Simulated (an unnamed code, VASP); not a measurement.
## Two plane-wave programs on LiOsN2

Contents of INCAR:

```
SYSTEM = LiOsN2
ALGO = Normal
EDIFF = 1E-7
ENCUT = 520
GGA = PE
ISIF = 2
ISMEAR = -1
LASPH = .TRUE.
LCHARG = .FALSE.
LREAL = .FALSE.
LWAVE = .FALSE.
NBANDS = 31
NELM = 100
PREC = Accurate
SIGMA = 0.05
```

KPOINTS

```
k-points
0
G
  8 8 8
  0 0 0
```

Contents of POSCAR:

```
LiOsN2
1.0
   -2.3305296298      2.3305296298      4.6322786428
    2.3305296298     -2.3305296298      4.6322786428
    2.3305296298      2.3305296298     -4.6322786428
Os N Li
2 4 2
Direct
    0.0060140000      0.0058160000      0.0071180000
    0.7492540000      0.2507250000      0.5002110000
    0.6694230000      0.6159050000      0.5370730000
    0.0775180000      0.1212900000      0.4519360000
    0.8816470000      0.3311620000      0.9554980000
    0.3847190000      0.9246990000      0.0564440000
    0.4849010000      0.4989230000     -0.0123250000
    0.2432540000      0.7537180000      0.4992750000
```

The input input.yaml:

```yaml
crystal:
  lattice:
    - [-2.3305296298, 2.3305296298, 4.6322786428]
    - [2.3305296298, -2.3305296298, 4.6322786428]
    - [2.3305296298, 2.3305296298, -4.6322786428]
  atoms:
    - { symbol: Os, position: [0.006014, 0.005816, 0.007118] }
    - { symbol: Os, position: [0.749254, 0.250725, 0.500211] }
    - { symbol: "N", position: [0.669423, 0.615905, 0.537073] }
    - { symbol: "N", position: [0.077518, 0.12129, 0.451936] }
    - { symbol: "N", position: [0.881647, 0.331162, 0.955498] }
    - { symbol: "N", position: [0.384719, 0.924699, 0.056444] }
    - { symbol: Li, position: [0.484901, 0.498923, -0.012325] }
    - { symbol: Li, position: [0.243254, 0.753718, 0.499275] }
hamiltonian:
  xc: pbe
  pseudopotentials: { kind: paw }
kpoints:
  mp_grid: { grid: [8, 8, 8] }
scf:
  occupations: { method: fermi_dirac, width: 0.05 }
output:
  forces: true
  stress: true
  eigenvalues: true
```

Change from the starting cell: atoms moved at random, drawn with an rms of 0.05 Å.

Alike in both runs: task single point; functional PBE; k mesh 8 × 8 × 8; occupations fermi-dirac, width 0.05 eV; no spin polarisation.

|  | VASP | unnamed code |
| --- | --- | --- |
| version | VASP 6.6.1 | unnamed code |
| potentials or method | VASP PAW PBE potentials, release 64 (Os, N, Li_sv) | unnamed-code PAW |
| plane-wave cutoff (eV) | 520 | 420 |
| valence electrons in the cell | 42 | 58 |

VASP gave:

| Property | Result |
| --- | --- |
| gap on the k mesh at the Fermi level (eV) | none |
| rms of the force components (eV/Å) | 0.379 |

Problem. What did the unnamed code give for the same quantities?

Solution. gap on the k mesh at the Fermi level (eV): none; rms of the force components (eV/Å): 0.337.

Atom by atom the forces differ by 0.114 eV/Å (rms over components). A gap of «none» marks a metal or a gap that the smearing closes. With one functional, cell and mesh, what is left measures potentials, basis and numerics. The two sets of potentials don't hold the same shells in valence.

 Spin-orbit coupling is left out, which matters for the levels of Os.

How long it took:

|  | VASP | unnamed code |
| --- | --- | --- |
| wall time | not given | 22 s |
| run on | 1 core | 4 threads |
| processor | Intel Xeon 6975P-C (Granite Rapids) | Arm Neoverse V1 |
| launch command | `mpirun -np 1 vasp_std > vasp.out` | `dft run input.yaml --threads 4 --pin off --max-ram 10240MiB --backend cpu --events-out ev --progress --plain --runs-dir out` |

Each time is that of a single run on a shared host, so it is rough. A time includes anything else that the run computed. The unnamed code was a development build.
